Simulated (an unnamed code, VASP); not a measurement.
# CoSi2: VASP beside the unnamed code, part 2 of 2

Aim: how closely do two programs agree when they are given the same cell, functional and k mesh? The cell is taken from a series of runs on this material, whose earlier steps may have relaxed, scaled, displaced or heated it; both programs get it as it stands.

VASP 6.6.1 and the unnamed code.

So far: The starting structure; the unnamed code: zone-centre phonons, PBEsol.

**3. VASP: zone-centre phonons, PBEsol**

Level of this step: PBEsol, no spin polarisation; plane waves and PAW (Si, Co) (VASP).

The same cell, functional, mesh and smearing now go to VASP, with its own data sets.

Lines of VASP's logs that name or quote its potential files are left out.

Input file INCAR:

```
SYSTEM = CoSi2
PREC = Accurate
ENCUT = 600
EDIFF = 1E-08
NELM = 120
ISMEAR = 1
SIGMA = 0.2
LREAL = .FALSE.
ALGO = Normal
GGA = PS
NBANDS = 14
LASPH = .TRUE.
LORBIT = 11
LWAVE = .FALSE.
LCHARG = .FALSE.
ISIF = 2
IBRION = 8
GGA_COMPAT = .FALSE.
KPAR = 2
```

Input file POSCAR:

```
CoSi2
1.0
    0.0000000000      2.6828377741      2.6251960094
    2.6828377741      0.0000000000      2.6251960094
    2.6828377741      2.6828377741      0.0000000000
Si Co
2 1
Direct
    0.2500000000      0.2500000000      0.2500000000
    0.7500000000      0.7500000000      0.7500000000
    0.0000000000      0.0000000000      0.0000000000
```

Input file KPOINTS:

```
Automatic mesh
0
Gamma
16 16 16
0 0 0
```

The projector-augmented-wave data sets are Si and Co (PBE family, release 64).

Run with:

```sh
$ mpirun -np 2 vasp_std
```

Numbers of over 12 decimals in the logs are rounded to 6 here.

The program printed:

```text
[banner, memory and clock lines left out]
running    2 mpi-ranks, on    1 nodes
 distrk:  each k-point on    1 cores,    2 groups
 distr:  one band on    1 cores,    1 groups

 POSCAR found type information on POSCAR SiCo
 POSCAR found :  2 types and       3 ions
|                                                                             |
|               ----> ADVICE to this user running VASP <----                  |
|                                                                             |
|     You enforced a specific xc type in the INCAR file but a different       |
|     [... a line on the potential file left out ...]
|     I HOPE YOU KNOW WHAT YOU ARE DOING!                                     |
|                                                                             |

 LDA part: xc-table for (Slater+PW92), standard interpolation
 POSCAR, INCAR and KPOINTS ok, starting setup
 FFT: planning ... GRIDC
 FFT: planning ... GRID_SOFT
 FFT: planning ... GRID
 WAVECAR not read
 entering main loop
       N       E                     dE             d eps       ncg     rms          rms(c)
DAV:   1     0.693242192883E+02    0.69324E+02   -0.76556E+03  9796   0.131E+03
DAV:   2    -0.185629142609E+02   -0.87887E+02   -0.80046E+02 10198   0.240E+02
DAV:   3    -0.225335720549E+02   -0.39707E+01   -0.38673E+01 12816   0.574E+01
DAV:   4    -0.226108367291E+02   -0.77265E-01   -0.77137E-01 11626   0.749E+00
DAV:   5    -0.226131925327E+02   -0.23558E-02   -0.23555E-02 13172   0.139E+00    0.153E+01
DAV:   6    -0.263249602701E+02   -0.37118E+01   -0.33261E+01 11178   0.124E+02    0.180E+01
DAV:   7    -0.210082751678E+02    0.53167E+01   -0.14276E+01 12482   0.966E+01    0.349E+00
DAV:   8    -0.210164494476E+02   -0.81743E-02   -0.10108E+00 12014   0.746E+00    0.195E+00
DAV:   9    -0.209768529805E+02    0.39596E-01   -0.10391E-01 12124   0.642E+00    0.470E-01
DAV:  10    -0.209763752890E+02    0.47769E-03   -0.74349E-03 14714   0.131E+00    0.121E-01
DAV:  11    -0.209761862398E+02    0.18905E-03   -0.72546E-04 14028   0.520E-01    0.416E-02
DAV:  12    -0.209761987491E+02   -0.12509E-04   -0.45832E-05 11866   0.572E-02    0.212E-02
DAV:  13    -0.209761964687E+02    0.22804E-05   -0.43959E-06 14774   0.293E-02    0.602E-03
DAV:  14    -0.209761964393E+02    0.29336E-07   -0.10666E-06 15352   0.147E-02    0.286E-03
DAV:  15    -0.209761965377E+02   -0.98374E-07   -0.13305E-07 14638   0.672E-03    0.769E-04
DAV:  16    -0.209761965553E+02   -0.17541E-07   -0.10587E-08  7352   0.131E-03    0.286E-04
DAV:  17    -0.209761965509E+02    0.43922E-08   -0.43346E-09  6644   0.645E-04
   1 F= -.20976197E+02 E0= -.20976454E+02  d E =0.772457E-03
 Linear response reoptimize wavefunctions to high precision
DAV:   1    -0.209761965523E+02   -0.14111E-08   -0.70550E-10  7574   0.367E-04
DAV:   2    -0.209761965523E+02   -0.16371E-10   -0.16829E-10  6230   0.118E-04
 Linear response DOF=           4
 Linear response progress:
  Degree of freedom:   1/  4
       N       E                     dE             d eps       ncg     rms          rms(c)
RMM:   1    -0.205915541458E-01   -0.20592E-01    0.26670E-02 76752   0.130E+00
RMM:   2    -0.178635746548E-01    0.27280E-02   -0.96884E-04 43429   0.580E-01    0.992E-02
RMM:   3    -0.180698889431E-01   -0.20631E-03   -0.52686E-04 51111   0.177E-01    0.529E-02
RMM:   4    -0.182751749337E-01   -0.20529E-03   -0.89143E-05 47788   0.738E-02    0.860E-03
RMM:   5    -0.182627338240E-01    0.12441E-04   -0.76851E-06 53221   0.219E-02    0.551E-03
RMM:   6    -0.182380756249E-01    0.24658E-04   -0.15120E-06 52817   0.926E-03    0.148E-03
RMM:   7    -0.182462349308E-01   -0.81593E-05   -0.83615E-08 47783   0.439E-03    0.825E-04
RMM:   8    -0.182510846844E-01   -0.48498E-05   -0.83914E-08 51705   0.235E-03    0.425E-04
RMM:   9    -0.182496395670E-01    0.14451E-05   -0.41062E-10 54180   0.730E-04    0.891E-05
RMM:  10    -0.182497636860E-01   -0.12412E-06    0.40150E-09 56582   0.220E-04    0.235E-05
RMM:  11    -0.182497561036E-01    0.75824E-08    0.33675E-09 55615   0.718E-05    0.116E-05
 first order change of Fermi-energy  -0.33462E-04
 force on displaced ion       1 direction 1 :  -8.592   0.000  -0.000
 Linear response progress:
  Degree of freedom:   2/  4
       N       E                     dE             d eps       ncg     rms          rms(c)
RMM:   1    -0.204503108687E-01   -0.20450E-01    0.31890E-02 43223   0.130E+00
RMM:   2    -0.179491635547E-01    0.25011E-02   -0.10909E-03 24596   0.569E-01    0.103E-01
RMM:   3    -0.181395296994E-01   -0.19037E-03   -0.52158E-04 28731   0.175E-01    0.543E-02
RMM:   4    -0.183478892766E-01   -0.20836E-03   -0.91817E-05 27038   0.734E-02    0.888E-03
RMM:   5    -0.183355755882E-01    0.12314E-04   -0.79939E-06 29852   0.221E-02    0.553E-03
RMM:   6    -0.183179169753E-01    0.17659E-04   -0.16497E-06 25537   0.139E-02    0.489E-03
RMM:   7    -0.183175220971E-01    0.39488E-06   -0.34947E-07 24068   0.963E-03    0.763E-04
RMM:   8    -0.183255405115E-01   -0.80184E-05   -0.12445E-07 29324   0.271E-03    0.457E-04
RMM:   9    -0.183247687318E-01    0.77178E-06   -0.13726E-08 30530   0.921E-04    0.137E-04
RMM:  10    -0.183244198871E-01    0.34884E-06    0.25672E-09 29511   0.417E-04    0.498E-05
RMM:  11    -0.183245197469E-01   -0.99860E-07    0.15429E-09 30877   0.149E-04    0.147E-05
RMM:  12    -0.183245127160E-01    0.70310E-08   -0.15700E-10 32280   0.452E-05    0.761E-06
 first order change of Fermi-energy  -0.15875E-03
 force on displaced ion       1 direction 3 :   0.000   0.000  -9.639
 Linear response progress:
  Degree of freedom:   3/  4
       N       E                     dE             d eps       ncg     rms          rms(c)
RMM:   1    -0.175932137682E+00   -0.17593E+00   -0.13422E-01 28351   0.267E+00
RMM:   2    -0.172264994874E+00    0.36671E-02   -0.30319E-03 24741   0.734E-01    0.193E-01
RMM:   3    -0.172192667662E+00    0.72327E-04   -0.57397E-04 27167   0.179E-01    0.112E-01
RMM:   4    -0.172786694134E+00   -0.59403E-03   -0.35827E-04 28892   0.133E-01    0.962E-03
RMM:   5    -0.172762841402E+00    0.23853E-04   -0.16570E-05 29148   0.349E-02    0.498E-03
RMM:   6    -0.172754291421E+00    0.85500E-05   -0.11862E-06 27572   0.112E-02    0.414E-03
RMM:   7    -0.172739020999E+00    0.15270E-04   -0.39540E-07 25443   0.772E-03    0.979E-04
RMM:   8    -0.172728147223E+00    0.10874E-04   -0.11401E-07 30116   0.235E-03    0.446E-04
RMM:   9    -0.172723278994E+00    0.48682E-05   -0.14503E-08 27857   0.108E-03    0.182E-04
RMM:  10    -0.172723295190E+00   -0.16195E-07   -0.28881E-09 28232   0.407E-04    0.431E-05
RMM:  11    -0.172723393857E+00   -0.98667E-07   -0.13461E-09 30338   0.182E-04    0.216E-05
RMM:  12    -0.172723255354E+00    0.13850E-06   -0.10485E-09 31132   0.711E-05    0.436E-06
RMM:  13    -0.172723225735E+00    0.29619E-07   -0.93884E-10 32463   0.300E-05    0.284E-06
RMM:  14    -0.172723227757E+00   -0.20225E-08   -0.89737E-10 29952   0.265E-05    0.792E-07
 first order change of Fermi-energy   0.17216E-03
 force on displaced ion       3 direction 1 : -12.197   0.000   0.000
 Linear response progress:
  Degree of freedom:   4/  4
       N       E                     dE             d eps       ncg     rms          rms(c)
RMM:   1    -0.175700745100E+00   -0.17570E+00   -0.13203E-01 15968   0.266E+00
RMM:   2    -0.172357275970E+00    0.33435E-02   -0.29499E-03 13936   0.719E-01    0.192E-01
RMM:   3    -0.172289007279E+00    0.68269E-04   -0.53700E-04 15305   0.174E-01    0.112E-01
RMM:   4    -0.172905755670E+00   -0.61675E-03   -0.36305E-04 16193   0.134E-01    0.884E-03
RMM:   5    -0.172873452905E+00    0.32303E-04   -0.15267E-05 16340   0.339E-02    0.482E-03
RMM:   6    -0.172853038495E+00    0.20414E-04   -0.11730E-06 16655   0.825E-03    0.151E-03
RMM:   7    -0.172835243061E+00    0.17795E-04   -0.93813E-08 16546   0.250E-03    0.539E-04
RMM:   8    -0.172833778650E+00    0.14644E-05   -0.11730E-08 14862   0.108E-03    0.368E-04
RMM:   9    -0.172830981799E+00    0.27969E-05   -0.37077E-09 14710   0.562E-04    0.575E-05
RMM:  10    -0.172830195774E+00    0.78603E-06   -0.21749E-09 17408   0.183E-04    0.242E-05
RMM:  11    -0.172830153736E+00    0.42038E-07   -0.16357E-09 16393   0.965E-05    0.765E-06
RMM:  12    -0.172830232295E+00   -0.78559E-07   -0.16995E-09 17310   0.481E-05    0.268E-06
RMM:  13    -0.172830196753E+00    0.35541E-07   -0.16360E-09 18126   0.258E-05    0.818E-07
RMM:  14    -0.172830203286E+00   -0.65330E-08   -0.24145E-09 17111   0.197E-05    0.283E-07
 first order change of Fermi-energy  -0.12548E-05
 force on displaced ion       3 direction 3 :   0.000   0.000 -12.251
 Linear response finished
```

OUTCAR, selected parts (step 3):

```text
ion  position               nearest neighbor table
   1  0.250  0.250  0.250-   3 2.31   3 2.31   3 2.31   3 2.31   2 2.63   2 2.63   2 2.68   2 2.68
                             2 2.68   2 2.68
   2  0.750  0.750  0.750-   3 2.31   3 2.31   3 2.31   3 2.31   1 2.63   1 2.63   1 2.68   1 2.68
                             1 2.68   1 2.68
   3  0.000  0.000  0.000-   2 2.31   2 2.31   2 2.31   1 2.31   2 2.31   1 2.31   1 2.31   1 2.31

  LATTYP: Found a body centered tetragonal cell.
 ALAT       =     3.7941055658
 C/A-ratio  =     1.3838286594

 Subroutine GETGRP returns: Found 16 space group operations
 (whereof 16 operations were pure point group operations)

The static configuration has the point symmetry D_4h.

 Found    349 irreducible k-points:

   k-points           NKPTS =    349   k-points in BZ     NKDIM =    349   number of bands    NBANDS=     14

   dimension x,y,z NGX =    30 NGY =   30 NGZ =   30
   dimension x,y,z NGXF=    60 NGYF=   60 NGZF=   60

   ENCUT  =  600.0 eV  44.10 Ry    6.64 a.u.   7.50  7.50  7.58*2*pi/ulx,y,z

   NELECT =      17.0000    total number of electrons

 k-points in reciprocal lattice and weights: Automatic mesh
   0.00000000  0.00000000  0.00000000       0.000
   0.06250000  0.00000000  0.00000000       0.002
   0.12500000  0.00000000  0.00000000       0.002
   0.18750000 -0.00000000  0.00000000       0.002
   0.25000000  0.00000000  0.00000000       0.002
   0.31250000  0.00000000  0.00000000       0.002
   0.37500000 -0.00000000  0.00000000       0.002
   0.43750000  0.00000000  0.00000000       0.002
   0.50000000  0.00000000  0.00000000       0.001
[...]
-0.31250000  0.18750000  0.50000000       0.001
  -0.25000000  0.25000000  0.50000000       0.000

 average (electrostatic) potential at core
       1 -78.9618       2 -78.9618       3 -77.8779

  Total       -0.5316865     -0.5316865      0.0088678      0.0000000      0.0000000      0.0000000
  in kB      -22.5416466    -22.5416466      0.3759644      0.0000000      0.0000000      0.0000000
  external PRESSURE =     -14.9024429 kB  Pullay stress =       0.0000000 kB

  energy-cutoff  :      600.00
  volume of cell :       37.79
      direct lattice vectors                 reciprocal lattice vectors
     0.000000000  2.682837774  2.625196009    -0.186369823  0.186369823  0.190461969
     2.682837774  0.000000000  2.625196009     0.186369823 -0.186369823  0.190461969
     2.682837774  2.682837774  0.000000000     0.186369823  0.186369823 -0.190461969

 POSITION                                       TOTAL-FORCE (eV/Angst)
 -----------------------------------------------------------------------------------
      1.34142      1.34142      1.31260        -0.000000     -0.000000     -0.000000
      4.02426      4.02426      3.93779         0.000000      0.000000      0.000000
      0.00000      0.00000      0.00000        -0.000000      0.000000      0.000000
 -----------------------------------------------------------------------------------
    total drift:                                0.000000     -0.000000     -0.000000

 Eigenvectors and eigenvalues of the dynamical matrix
 ----------------------------------------------------

   1 f  =   10.699931 THz    67.229646 2PiTHz  356.911264 cm-1    44.251337 meV
             X         Y         Z           dx          dy          dz
      1.341419  1.341419  1.312598     0.000000    0.000000    0.707107
      4.024257  4.024257  3.937794     0.000000   -0.000000   -0.707107
      0.000000  0.000000  0.000000    -0.000000    0.000000    0.000000

   2 f  =   10.201568 THz    64.098343 2PiTHz  340.287684 cm-1    42.190277 meV
             X         Y         Z           dx          dy          dz
      1.341419  1.341419  1.312598     0.000000   -0.000000   -0.505877
      4.024257  4.024257  3.937794     0.000000   -0.000000   -0.505877
      0.000000  0.000000  0.000000    -0.000000    0.000000    0.698697

   3 f  =   10.180071 THz    63.963272 2PiTHz  339.570613 cm-1    42.101371 meV
             X         Y         Z           dx          dy          dz
      1.341419  1.341419  1.312598    -0.000000    0.505918   -0.000000
      4.024257  4.024257  3.937794    -0.000000    0.505918   -0.000000
      0.000000  0.000000  0.000000     0.000000   -0.698638    0.000000

   4 f  =   10.180071 THz    63.963272 2PiTHz  339.570613 cm-1    42.101371 meV
             X         Y         Z           dx          dy          dz
      1.341419  1.341419  1.312598     0.505918    0.000000   -0.000000
      4.024257  4.024257  3.937794     0.505918    0.000000    0.000000
      0.000000  0.000000  0.000000    -0.698638   -0.000000    0.000000

   5 f  =    9.823152 THz    61.720682 2PiTHz  327.665071 cm-1    40.625273 meV
             X         Y         Z           dx          dy          dz
      1.341419  1.341419  1.312598     0.707107   -0.000000    0.000000
      4.024257  4.024257  3.937794    -0.707107    0.000000   -0.000000
      0.000000  0.000000  0.000000     0.000000   -0.000000    0.000000

   6 f  =    9.823152 THz    61.720682 2PiTHz  327.665071 cm-1    40.625273 meV
             X         Y         Z           dx          dy          dz
      1.341419  1.341419  1.312598    -0.000000   -0.707107    0.000000
      4.024257  4.024257  3.937794     0.000000    0.707107   -0.000000
      0.000000  0.000000  0.000000    -0.000000   -0.000000    0.000000

   7 f/i=    0.000985 THz     0.006191 2PiTHz    0.032866 cm-1     0.004075 meV
             X         Y         Z           dx          dy          dz
      1.341419  1.341419  1.312598    -0.023433   -0.493455    0.000000
      4.024257  4.024257  3.937794    -0.023433   -0.493455    0.000000
      0.000000  0.000000  0.000000    -0.033939   -0.714670    0.000000

   8 f/i=    0.000985 THz     0.006191 2PiTHz    0.032866 cm-1     0.004075 meV
             X         Y         Z           dx          dy          dz
      1.341419  1.341419  1.312598    -0.493455    0.023433   -0.000000
      4.024257  4.024257  3.937794    -0.493455    0.023433   -0.000000
      0.000000  0.000000  0.000000    -0.714670    0.033939   -0.000000

   9 f/i=    0.001833 THz     0.011516 2PiTHz    0.061135 cm-1     0.007580 meV
             X         Y         Z           dx          dy          dz
      1.341419  1.341419  1.312598    -0.000000    0.000000    0.494053
      4.024257  4.024257  3.937794    -0.000000    0.000000    0.494053
      0.000000  0.000000  0.000000    -0.000000    0.000000    0.715418

 ELASTIC MODULI CONTR FROM IONIC RELAXATION (kBar)
 Direction    XX          YY          ZZ          XY          YZ          ZX
 --------------------------------------------------------------------------------
 XX           0.0000      0.0000      0.0000      0.0000      0.0000      0.0000
 YY           0.0000      0.0000      0.0000      0.0000      0.0000      0.0000
 ZZ           0.0000      0.0000      0.0000      0.0000      0.0000      0.0000
 XY           0.0000      0.0000      0.0000   -505.2550     -0.0000      0.0000
 YZ           0.0000      0.0000      0.0000     -0.0000   -634.8264     -0.0000
 ZX           0.0000      0.0000      0.0000      0.0000     -0.0000   -628.1128
 --------------------------------------------------------------------------------
```

This run has no spin polarisation, so a moment on Co, if there is one, isn't seen. Its electron count is odd, so without a moment it is a metal by construction.

**4. Side by side**

Known differences besides the potentials themselves: the data sets hold 25 valence electrons in the unnamed code (on its PAW soft_1 files) and 17 in VASP; the cutoff is 420 eV in the unnamed code and 600 eV in VASP; the unnamed code makes its cores anew for this functional, VASP keeps those of its PBE data sets. Total energies have different zeros and are not compared.

Compared:

| quantity | unnamed code | VASP | difference |
| --- | --- | --- | --- |
| optical mode 1 to 2 (cm⁻¹) | 326.7 | 327.7 | -0.28 % |
| optical mode 3 to 4 (cm⁻¹) | 337.3 | 339.6 | -0.66 % |
| optical mode 5 (cm⁻¹) | 338.3 | 340.3 | -0.58 % |
| optical mode 6 (cm⁻¹) | 356.0 | 356.9 | -0.26 % |

Modes are paired by rising frequency, not by their patterns, so a pair may set unlike modes beside each other; they are those without the splitting of longitudinal modes.

**5. Results**

```yaml
r_m_s_difference_of_the_optical_zone_centre_modes_each_program_s_sorted_by_frequency_zone_centre_phonons_pbesol: 1.7 cm⁻¹
difference_in_optical_mode_3_to_4_zone_centre_phonons_pbesol: -0.7 %
```

In words: The r.m.s. difference of the optical zone-centre modes, each program's sorted by frequency is 1.7 cm⁻¹ (zone-centre phonons, PBEsol). The data sets hold unlike numbers of valence electrons (25 in the unnamed code and 17 in VASP), so part of the differences may come from the potentials. Among the rows given in per cent, the largest difference of the zone-centre phonons, PBEsol pair is in optical mode 3 to 4, -0.7 %. How closely two codes agree says nothing of how well the functional describes the real material.

[Lines on the potential files, build, host, timing and source positions are cut from VASP's logs without a mark.]

[Logs are printed without paths, hosts, clocks, repeated set-up lines and the standing remarks that a program may print on its own settings, such as how far it seeks lower states.]

[Hosts, paths, dates, database ids (printed as entryN), source tags and the programs' standing remarks are cut or masked in the printed files.]

[VASP runs that did not converge can be left out without a line of their own.]
